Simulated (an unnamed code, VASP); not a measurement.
# V (bcc) in two plane-wave programs

Aim: how closely do two programs agree when they are given the same cell, functional and k mesh? The cell is taken from a series of runs on this material, whose earlier steps may have relaxed, scaled, displaced or heated it; both programs get it as it stands.

Method: plane waves, with VASP 6.6.1 beside it; HSE06, in the unnamed code.

## 1. Starting point

The structure is cubic, space group Im-3m (No. 229). Conventional cell: a = 2.997 Å, b = 2.997 Å, c = 2.997 Å, α = 90.00°, β = 90.00°, γ = 90.00°. Nearest to V lie 8 V at 2.60 Å.

## 2. The unnamed code: single point, HSE06

The unnamed code runs on its default PAW (the set named soft_2) files.

A single point takes one fixed geometry, so differences don't come from the geometry; what else differs is listed under the comparison.

Contents of input.yaml:

```yaml
crystal:
  lattice:
    - [-1.4983229384, 1.4983229384, 1.4983229384]
    - [1.4983229384, -1.4983229384, 1.4983229384]
    - [1.4983229384, 1.4983229384, -1.4983229384]
  atoms:
    - { symbol: V, position: [0.0, 0.0, 0.0] }
basis:
  ecutwfc: 420
  xc_grid: 2
hamiltonian:
  xc: hse06
kpoints:
  mp_grid: { grid: [10, 10, 10] }
scf:
  occupations: { method: fermi_dirac, width: 0.05 }
  max_iter: 150
output:
  forces: true
  stress: true
checkpoint:
  write: "../hse06.run"
  compress: false
  write_wavefunctions: false
  write_every: 100000
```

Run with:

```bash
$ dft run input.yaml --threads 4 --pin off --max-ram 9420MiB --backend cpu --events-out ev --progress --plain --runs-dir out
```

Numbers of over 12 decimals in the logs are rounded to 6 here.

The log of the run:

```text
Warning: output.stress: scf.convergence.dr2_threshold = 1e-7 eV (the SCF's general default) is looser than the 1e-10 eV advised for a printed stress (1e-10 eV for each atom of the cell: 1). What an SCF threshold leaves in a stress goes as its square root, and in the free energy as the threshold itself, and one threshold admits the most on a small cell: [figures from the program's tests cut] Set scf.convergence.dr2_threshold to 1e-10 eV or tighter. The threshold is an SCF's pass mark: one that does not reach it within its budget of iterations ends unconverged, or closes short of it on a stop that the run arms, and scf.convergence.dr2_threshold's page says what that costs each kind of run
Warning: output.stress: scf.exx.energy_threshold = 1e-6 eV is looser than the 1e-8 eV advised for a stress under a hybrid functional (1e-8 eV for each atom of the cell: 1). Every SCF of the exchange loop can meet its threshold on dr2 while the loop round them stops early: no threshold on dr2 bounds what that leaves in the stress. Set scf.exx.energy_threshold to 1e-8 eV or tighter. The threshold is the loop's pass mark: a loop that does not reach it within its budget of cycles ends unconverged, and scf.exx.energy_threshold's page has the law
Engine: dft, aarch64-unknown-linux-gnu
Pseudopotentials: kind: paw
Pseudopotential: V, paw, valence charge 13, recommended cutoff 420 eV (normal), V.paw
Functional definition: HSE06
  parameter a = 0.25
  parameter omega = 0.11/bohr
  exchange = pbe_x - a*pbe_x_sr(omega) + a*exact_x_sr(omega)
  correlation = pbe_c
Crystal: 1 atoms, lattice volume = 13.455 Å³
Basis set: ecut = 420 eV, 249 PW (Γ), exchange–correlation on 36×36×36 points (8 copies of the dense FFT grid, shifted against one another)
Bands: 11, of which v1, the nominal top of the filled ones, is band 7 counted from 1 (6 counted from 0)
Symmetry: 48 space group operations
Space group: Im-3m (ITA 229), of the structure as read, at distance tolerance 2.4e-5 Å
k-points: 47 of 1000
Non-local potential: V, projectors of the file, l = 0: 3, l = 1: 2, l = 2: 3, l = 3: 1
PAW form: soft (Blöchl's): semilocal exchange-correlation on the pseudo side does not see the compensation charge
PAW frozen core: V, regenerated for the run's functional, and the local potential with it (the file was generated under x = pbe(κ = 0.804, μ = 0.219515), c = pbe(β = 0.066725))
PAW one-centre angular grid: V, 590 points (default); XC on 64 Gauss nodes
Initial density: superposition of atomic densities (neutral atoms: chi_scale 0, normalization atom), corrected by the library's trained network
Initial wavefunctions: pseudopotential atomic-orbital guess
Functional: x = pbe(κ = 0.804, μ = 0.219515), c = pbe(β = 0.066725), warm-up for x = pbe(κ = 0.804, μ = 0.219515) + 0.25 (exact − pbe) at short range (hse, ω = 0.207870 Å⁻¹), c = pbe(β = 0.066725); HSE06 as pw.x's `hse` composes it (authors' and Libxc's form: `xc: wpbeh`)
SCF iter   1: F=—  HF=-2912.419500 eV  |F-HF|=—  |Δ(HF+E_count)|=         —  Δρ=6.89e-3  dr2=2.97e-3  ethr=1.77e-3  ⟨swp⟩=5.4  Hψ=1989  notcnv=0
preconditioner: auto → none  [metal: Δε(μ)=0.048 eV  Ē_g=6.740 eV  σ=0.050 eV  W_gap=0.24  n_scr=0 (ndim 8)  ℏωp=22.6 eV  f_vac=0.000  D(μ)=1.66/eV (n_scr^D=18)]
SCF iter   2: F=—  HF=-2912.419334 eV  |F-HF|=—  |Δ(HF+E_count)|=   1.66e-4  Δρ=3.35e-3  dr2=5.70e-4  ethr=2.28e-5  ⟨swp⟩=3.0  Hψ=1151  notcnv=0  defer=1
SCF iter   3: F=—  HF=-2912.419292 eV  |F-HF|=—  |Δ(HF+E_count)|=   4.23e-5  Δρ=1.65e-3  dr2=1.61e-4  ethr=4.39e-6  ⟨swp⟩=3.0  Hψ=1146  notcnv=0
iter 4 solved again at ethr=3.08e-9 eV; its pass at ethr=1.24e-6 eV (dr2=4.01e-7 eV) is discarded
SCF iter   4: F=—  HF=-2912.419281 eV  |F-HF|=—  |Δ(HF+E_count)|=   1.11e-5  Δρ=6.76e-5  dr2=4.33e-7  ethr=3.08e-9  ⟨swp⟩=3.0  Hψ=1887  notcnv=0
SCF iter   5: F=—  HF=-2912.419281 eV  |F-HF|=—  |Δ(HF+E_count)|=   8.47e-8  Δρ=1.57e-5  dr2=1.46e-8  ethr=3.08e-9  ⟨swp⟩=2.0  Hψ=835  notcnv=0
SCF iter   6: F=-2912.419281 eV  HF=-2912.419281 eV  |F-HF|=5.96e-11  |Δ(HF+E_count)|=   2.15e-9  Δρ=3.68e-6  dr2=3.72e-10  ethr=1.12e-10  ⟨swp⟩=3.5  Hψ=1001  notcnv=0
SCF 1 converged in 6 iterations: F = -2912.419281 eV  dr2 = 3.72e-10
  greatest PAW one-centre occupation: 1.000 electrons in one spin orbital (limit 2), on the V atom at site 0 (counted from 0), in its partial waves of l = 0
Initial density: handed on by an earlier stage of this run
Initial wavefunctions: those handed on with the density
Functional: x = pbe(κ = 0.804, μ = 0.219515) + 0.25 (exact − pbe) at short range (hse, ω = 0.207870 Å⁻¹), c = pbe(β = 0.066725); HSE06 as pw.x's `hse` composes it (authors' and Libxc's form: `xc: wpbeh`)
Exchange kernel: α = 0.2500, screened, ω = 0.2079 Å⁻¹, Wigner–Seitz truncation, v(0) = 1046.8704 eV·Å³, q-mesh 10×10×10, nearest image of the exchange supercell L = 25.95 Å, pair-density grid 12×12×12, without the augmentation charges, whose exchange is taken in its separable form by FFT convolution over the k-point mesh (sized by the pseudopotential files, 15×15×15 at the most), smooth part of the exact exchange by density-matrix convolution
Frozen-core exchange: fock
iter 1 solved again at ethr=1.01e-3 eV; its pass at ethr=1.00e-1 eV (dr2=1.32e-1 eV) is discarded
SCF iter   1: F=—  HF=-2910.913199 eV  |F-HF|=—  |Δ(HF+E_count)|=         —  Δρ=3.70e-2  dr2=1.76e-1  ethr=1.01e-3  ⟨swp⟩=3.2  Hψ=2319  notcnv=0
preconditioner: auto → none  [insulator: Δε(μ)=0.203 eV  Ē_g=8.083 eV  σ=0.050 eV  W_gap=0.72  n_scr=0 (ndim 8)  ℏωp=22.6 eV  f_vac=0.000  D(μ)=0.32/eV (n_scr^D=0)]
SCF iter   2: F=—  HF=-2910.858169 eV  |F-HF|=—  |Δ(HF+E_count)|=   5.50e-2  Δρ=1.34e-2  dr2=1.65e-2  ethr=1.01e-3  ⟨swp⟩=3.4  Hψ=1486  notcnv=0
SCF iter   3: F=—  HF=-2910.852739 eV  |F-HF|=—  |Δ(HF+E_count)|=   5.43e-3  Δρ=2.12e-3  dr2=2.18e-3  ethr=1.17e-4  ⟨swp⟩=3.0  Hψ=1321  notcnv=0
SCF iter   4: F=—  HF=-2910.863468 eV  |F-HF|=—  |Δ(HF+E_count)|=   1.07e-2  Δρ=3.60e-3  dr2=1.72e-3  ethr=1.52e-6  ⟨swp⟩=4.0  Hψ=1496  notcnv=0
SCF iter   5: F=—  HF=-2910.862920 eV  |F-HF|=—  |Δ(HF+E_count)|=   5.48e-4  Δρ=1.74e-4  dr2=4.04e-5  ethr=1.52e-6  ⟨swp⟩=3.9  Hψ=1363  notcnv=0
SCF iter   6: F=—  HF=-2910.863144 eV  |F-HF|=—  |Δ(HF+E_count)|=   2.24e-4  Δρ=5.11e-4  dr2=3.40e-5  ethr=7.96e-9  ⟨swp⟩=4.4  Hψ=1510  notcnv=0
SCF iter   7: F=-2910.863133 eV  HF=-2910.863133 eV  |F-HF|=7.71e-8  |Δ(HF+E_count)|=   1.07e-5  Δρ=1.48e-5  dr2=2.03e-6  ethr=7.96e-9  ⟨swp⟩=3.9  Hψ=1308  notcnv=0
SCF 2 stopped early in 7 iterations: F = -2910.863133 eV  dr2 = 2.03e-6
hybrid outer 1: dexx = +1.175e-2 eV, tail = 3.97e-5 eV
Exchange kernel: α = 0.2500, screened, ω = 0.2079 Å⁻¹, Wigner–Seitz truncation, v(0) = 1046.8704 eV·Å³, q-mesh 10×10×10, nearest image of the exchange supercell L = 25.95 Å, pair-density grid 12×12×12, without the augmentation charges, whose exchange is taken in its separable form by FFT convolution over the k-point mesh (sized by the pseudopotential files, 15×15×15 at the most), smooth part of the exact exchange by density-matrix convolution
Frozen-core exchange: fock
SCF iter   1: F=—  HF=-2910.862802 eV  |F-HF|=—  |Δ(HF+E_count)|=         —  Δρ=1.45e-4  dr2=1.59e-6  ethr=1.53e-6  ⟨swp⟩=3.0  Hψ=1162  notcnv=0
preconditioner: auto → none  [insulator: Δε(μ)=0.183 eV  Ē_g=7.930 eV  σ=0.050 eV  W_gap=0.72  n_scr=0 (ndim 8)  ℏωp=22.6 eV  f_vac=0.000  D(μ)=0.49/eV (n_scr^D=0)]
SCF iter   2: F=—  HF=-2910.862803 eV  |F-HF|=—  |Δ(HF+E_count)|=   9.61e-7  Δρ=5.28e-5  dr2=1.20e-7  ethr=1.02e-8  ⟨swp⟩=3.4  Hψ=979  notcnv=0
SCF iter   3: F=—  HF=-2910.862803 eV  |F-HF|=—  |Δ(HF+E_count)|=   1.80e-7  Δρ=2.93e-5  dr2=5.38e-8  ethr=5.74e-10  ⟨swp⟩=3.2  Hψ=1012  notcnv=0
SCF iter   4: F=-2910.862803 eV  HF=-2910.862803 eV  |F-HF|=3.66e-9  |Δ(HF+E_count)|=   4.37e-9  Δρ=1.32e-5  dr2=9.33e-9  ethr=3.75e-10  ⟨swp⟩=2.2  Hψ=879  notcnv=0  defer=3
SCF 3 converged in 4 iterations: F = -2910.862803 eV  dr2 = 9.33e-9
  Residual-converged pass: ⟨swp⟩=3.0  Hψ=1028  notcnv=0  max |occ|·‖R‖ = 2.4e-6 eV (tolerance 2.4e-6 eV)  dr2=8.80e-9  dr2_onsite=2.46e-9  max |Δocc| = 5.9e-11
hybrid outer 2: dexx = +1.910e-6 eV, tail = 4.34e-8 eV, Δε = 5.23e-3 eV (about 1.88e-4 eV left of the loop's levels)
hybrid SCF converged: 2 outer / 11 inner (+6 warm-up), last move |dexx| = 1.91e-6 eV, tail = 4.34e-8 eV
Stability not checked: this state was not tested for a lower state beside it, because the functional holds exact exchange (a hybrid, or Hartree-Fock), whose exchange loop this test does not read (fock_operator; see scf.lower_state_search)
Free energy (F): -2910.862803 eV
Frozen-core exchange: fock
Harris-Foulkes:  -2910.862803 eV  (|F-HF|=3.66e-9)
Internal energy: -2910.857874 eV  (E = F + TS)
E sigma→0 (E₀):  -2910.860339 eV
Entropy (-TS):   -0.004929 eV (-4.929 meV/atom)
Fermi energy:    16.403075 eV
--- Per-component energies (eV) ---
  E_band       = -179.331977
  E_kinetic    = 336.325722
  E_local      = -882.704627  (includes V_loc(G=0)·N_el)
  E_nonlocal   = -48.816695
  E_hartree    = 403.021592
  E_xc         = -104.863351
  E_vxc        = -131.794993  (∫ρ·V_xc dr)
  E_exx        = -45.930760  (= α·E_x^exact, valence–valence)
  E_paw        = -1090.020466  (= ΣΔE_a)
  E_vpaw       = -166.520231  (= ΣTr[D̂ρ^β])
  E_aug_tail   = 0.000250  (compensation charges beyond the density's cutoff)
  E_ewald      = -1477.688864
  E_core_change = -0.180672  (= ΣΔE_core)
  E_smearing   = -0.004929  (= −TS)
  E_closure    = -0.000004  (closes the sum)
  Σ components = -2910.862803   (vs F -2910.862803, Δ=0.00e0)
--- Forces (eV/Å), atoms counted from 1 ---
  atom   1  V      0.00000000    -0.00000000    -0.00000000
  max |Σ_I F_I| component: 4.93e-31 eV/Å
--- Stress (GPa, compression-positive) ---
       -5.959450       0.000000      -0.000000
        0.000000      -5.959450      -0.000000
        0.000000      -0.000000      -5.959450
  P = ⅓ Tr σ = -5.9595 GPa (-59.595 kbar)
--- Band table (eV; the first three rows and the last of 47) ---
  k-point 0: bands = ["-52.4725", "-24.0461", "-24.0461", "-24.0461", "8.6473", "17.1769", "17.1769", "17.1769", "19.7790"]
  k-point 1: bands = ["-52.4523", "-24.1461", "-24.0752", "-24.0462", "9.0963", "16.9226", "17.0787", "17.4942", "19.5496"]
  k-point 2: bands = ["-52.3989", "-24.4031", "-24.1503", "-24.0460", "10.3129", "16.2947", "16.6604", "18.3817", "19.2970"]
  k-point 46: bands = ["-52.1126", "-24.7014", "-24.7014", "-24.7014", "12.8460", "12.8460", "20.9375", "20.9375", "20.9375"]
  guard bands above this table: 2 of the run's 11 bands. The solve was not asked for them (output.publish_guard_bands: true or output.eigenvalues: true publishes all)
```

Elapsed: 56 s, on 4 threads of Arm Neoverse V2, overloaded host.

In the SCF lines HF is the Harris–Foulkes energy and dr2 the Hartree energy of the density residual, in eV; the loop may stop once dr2 is under the threshold and the program's other checks hold. Hψ counts applications of the Hamiltonian.

The run ends at a pressure of -5.96 GPa.

## 3. VASP: single point, HSE06

The same cell, functional, mesh and smearing now go to VASP, with its own data sets.

Lines of VASP's logs that name or quote its potential files are left out.

The run reads the wave functions of an earlier VASP run, which isn't shown here.

Contents of INCAR:

```
SYSTEM = V
PREC = Accurate
ENCUT = 400
EDIFF = 1E-06
NELM = 100
ISMEAR = -1
SIGMA = 0.05
LREAL = .FALSE.
ALGO = Normal
LHFCALC = .TRUE.
AEXX = 0.25
GGA = PE
HFSCREEN = 0.208
LASPH = .TRUE.
NBANDS = 12
PRECFOCK = Fast
LORBIT = 11
LWAVE = .FALSE.
LCHARG = .FALSE.
KPAR = 8
ISIF = 2
```

Contents of POSCAR:

```
V
1.0
   -1.4983229384      1.4983229384      1.4983229384
    1.4983229384     -1.4983229384      1.4983229384
    1.4983229384      1.4983229384     -1.4983229384
V
1
Direct
    0.0000000000      0.0000000000      0.0000000000
```

Contents of KPOINTS:

```
Automatic mesh
0
Gamma
10 10 10
0 0 0
```

PAW data sets: V_sv (PBE family, release 64).

Run with:

```bash
$ mpirun -np 8 vasp_std
```

The log of the run:

```text
[banner, memory and clock lines left out]
running    8 mpi-ranks, on    1 nodes
 distrk:  each k-point on    1 cores,    8 groups
 distr:  one band on    1 cores,    1 groups

 POSCAR found type information on POSCAR V
 POSCAR found :  1 types and       1 ions
|                                                                             |
|           W    W    AA    RRRRR   N    N  II  N    N   GGGG   !!!           |
|           W    W   A  A   R    R  NN   N  II  NN   N  G    G  !!!           |
|           W    W  A    A  R    R  N N  N  II  N N  N  G       !!!           |
|           W WW W  AAAAAA  RRRRR   N  N N  II  N  N N  G  GGG   !            |
|           WW  WW  A    A  R   R   N   NN  II  N   NN  G    G                |
|           W    W  A    A  R    R  N    N  II  N    N   GGGG   !!!           |
|                                                                             |
|     For optimal performance we recommend to set                             |
|       NCORE = 2 up to number-of-cores-per-socket                            |
|     NCORE specifies how many cores store one orbital (NPAR=cpu/NCORE).      |
|     This setting can greatly improve the performance of VASP for DFT.       |
|     The default, NCORE=1 might be grossly inefficient on modern             |
|     multi-core architectures or massively parallel machines. Do your        |
|     Unfortunately you need to use the default for GW and RPA                |
|     calculations (for HF NCORE is supported but not extensively tested      |
|     yet).                                                                   |
|                                                                             |

 LDA part: xc-table for (Slater+PW92), standard interpolation
 found WAVECAR, reading the header
 POSCAR, INCAR and KPOINTS ok, starting setup
 FFT: planning ... GRIDC
 FFT: planning ... GRID_SOFT
 FFT: planning ... GRID
 reading WAVECAR
 the WAVECAR file was read successfully
 initial charge from wavefunction
 entering main loop
       N       E                     dE             d eps       ncg     rms          rms(c)
DAV:   1    -0.109122119216E+02   -0.10912E+02   -0.39050E-01  1136   0.761E+00    0.355E+00
DAV:   2    -0.108674511713E+02    0.44761E-01   -0.78776E-02  1128   0.498E+00    0.101E+00
DAV:   3    -0.108654011003E+02    0.20501E-02   -0.15108E-02  1160   0.195E+00    0.147E-01
DAV:   4    -0.108659208886E+02   -0.51979E-03   -0.53579E-04  1148   0.273E-01    0.110E-01
DAV:   5    -0.108658055352E+02    0.11535E-03   -0.22647E-04  1136   0.254E-01    0.486E-02
DAV:   6    -0.108657925891E+02    0.12946E-04   -0.26981E-05  1200   0.868E-02    0.377E-02
DAV:   7    -0.108657890375E+02    0.35516E-05   -0.83183E-07   604   0.144E-02    0.225E-02
DAV:   8    -0.108657881928E+02    0.84463E-06   -0.46767E-07   564   0.112E-02
   1 F= -.10865788E+02 E0= -.10863332E+02  d E =-.491317E-02
```

Hardware: 8 MPI ranks of Intel Xeon 6975P-C (Granite Rapids), shared host.

Parts of OUTCAR (step 3):

```text
ion  position               nearest neighbor table
   1  0.000  0.000  0.000-

  LATTYP: Found a body centered cubic cell.
 ALAT       =     2.9966458768

 Subroutine GETGRP returns: Found 48 space group operations
 (whereof 48 operations were pure point group operations)

The static configuration has the point symmetry O_h .

 Found     47 irreducible k-points:

   k-points           NKPTS =     47   k-points in BZ     NKDIM =   1000   number of bands    NBANDS=     12

   dimension x,y,z NGX =    18 NGY =   18 NGZ =   18
   dimension x,y,z NGXF=    36 NGYF=   36 NGZF=   36

   ENCUT  =  400.0 eV  29.40 Ry    5.42 a.u.   4.23  4.23  4.23*2*pi/ulx,y,z

   NELECT =      13.0000    total number of electrons

 k-points in reciprocal lattice and weights: Automatic mesh
   0.00000000  0.00000000  0.00000000       0.001
   0.10000000  0.00000000  0.00000000       0.012
   0.20000000  0.00000000  0.00000000       0.012
   0.30000000  0.00000000  0.00000000       0.012
   0.40000000  0.00000000  0.00000000       0.012
   0.50000000  0.00000000  0.00000000       0.006
   0.10000000  0.10000000  0.00000000       0.024
   0.20000000  0.10000000  0.00000000       0.048
   0.30000000  0.10000000 -0.00000000       0.048
[...]
0.50000000  0.50000000  0.40000000       0.012
   0.50000000  0.50000000  0.50000000       0.001

  exchange ACFDT corr.  =         0.00000000  see jH, gK, PRB 81, 115126

 average (electrostatic) potential at core
       1 -64.5126

 E-fermi :   9.5930

 k-point     1 :       0.0000    0.0000    0.0000
  band No.  band energies     occupation
      1     -59.2906      2.00000
      2     -30.8765      2.00000
      3     -30.8765      2.00000
      4     -30.8765      2.00000
      5       1.8254      2.00000
      6      10.3680      0.00000
      7      10.3680      0.00000
      8      10.3680      0.00000
      9      12.9665      0.00000
     10      12.9665      0.00000
    ...

 k-point     2 :       0.1000    0.0000    0.0000
  band No.  band energies     occupation
      1     -59.2709      2.00000
      2     -30.9769      2.00000
      3     -30.9058      2.00000
      4     -30.8770      2.00000
      5       2.2755      2.00000
      6      10.1136      0.00006
      7      10.2694      0.00000
      8      10.6844      0.00000
      9      12.7372      0.00000
     10      12.9653      0.00000
    ...

 k-point     3 :       0.2000    0.0000    0.0000
  band No.  band energies     occupation
    ...
      2     -31.2335      2.00000
      3     -30.9805      2.00000
      4     -30.8770      2.00000
      5       3.4947      2.00000
      6       9.4861      1.78901
      7       9.8508      0.01148
      8      11.5707      0.00000
      9      12.4850      0.00000
     10      12.9898      0.00000
     11      28.5060      0.00000
    ...

  Total       -0.5640257     -0.5640257     -0.5640257     -0.0000000      0.0000000     -0.0000000
  in kB      -67.1634856    -67.1634856    -67.1634856     -0.0000000      0.0000000     -0.0000000
  external PRESSURE =     -67.1634856 kB  Pullay stress =       0.0000000 kB

  energy-cutoff  :      400.00
  volume of cell :       13.45
      direct lattice vectors                 reciprocal lattice vectors
    -1.498322938  1.498322938  1.498322938     0.000000000  0.333706431  0.333706431
     1.498322938 -1.498322938  1.498322938     0.333706431  0.000000000  0.333706431
     1.498322938  1.498322938 -1.498322938     0.333706431  0.333706431  0.000000000

 POSITION                                       TOTAL-FORCE (eV/Angst)
 -----------------------------------------------------------------------------------
      0.00000      0.00000      0.00000         0.000000      0.000000     -0.000000
 -----------------------------------------------------------------------------------
    total drift:                                0.000000      0.000000      0.000000

  FREE ENERGIE OF THE ION-ELECTRON SYSTEM (eV)
  ---------------------------------------------------
  free  energy   TOTEN  =       -10.8657881928 eV

  energy  without entropy=      -10.8608750203  energy(sigma->0) =      -10.86333161

 total charge
# of ion       s       p       d       tot
------------------------------------------
    1        2.346   6.257   2.986  11.589

[... 3 further parts left out ...]
```

This run has no spin polarisation, so a moment on V, if there is one, isn't seen. Its electron count is odd, so without a moment it is a metal by construction. The k-mesh is coarse for a metal.

## 4. Comparison

Known differences besides the potentials themselves: exact exchange at q = 0 is treated differently, which shows on coarse meshes; VASP keeps PBE cores, the unnamed code makes them for the functional; the cutoff is 420 eV in the unnamed code and 400 eV in VASP; VASP takes a coarser grid for exact exchange (PRECFOCK = Fast). Total energies have different zeros and are not compared.

Both answers:

| quantity | unnamed code | VASP | difference |
| --- | --- | --- | --- |
| pressure (GPa) | -5.96 | -6.72 | +0.76 |

## 5. Outcome

| Quantity | Value |
| --- | --- |
| difference in pressure (single point, HSE06) | 0.76 GPa |

In words: The difference in pressure is 0.76 GPa (single point, HSE06), within the 1 GPa picked in this series as the mark of a large difference. Such differences can come from data sets, numerical settings and the points named under the comparisons, not from the functional's error against experiment.

[Lines on the potential files, build, host, timing and source positions are cut from VASP's logs without a mark.]

[Logs are printed without paths, hosts, clocks, repeated set-up lines and the standing remarks that a program may print on its own settings, such as how far it seeks lower states.]

[Hosts, paths, dates, database ids (printed as entryN), source tags and the programs' standing remarks are cut or masked in the printed files.]

[VASP runs that did not converge can be left out without a line of their own.]
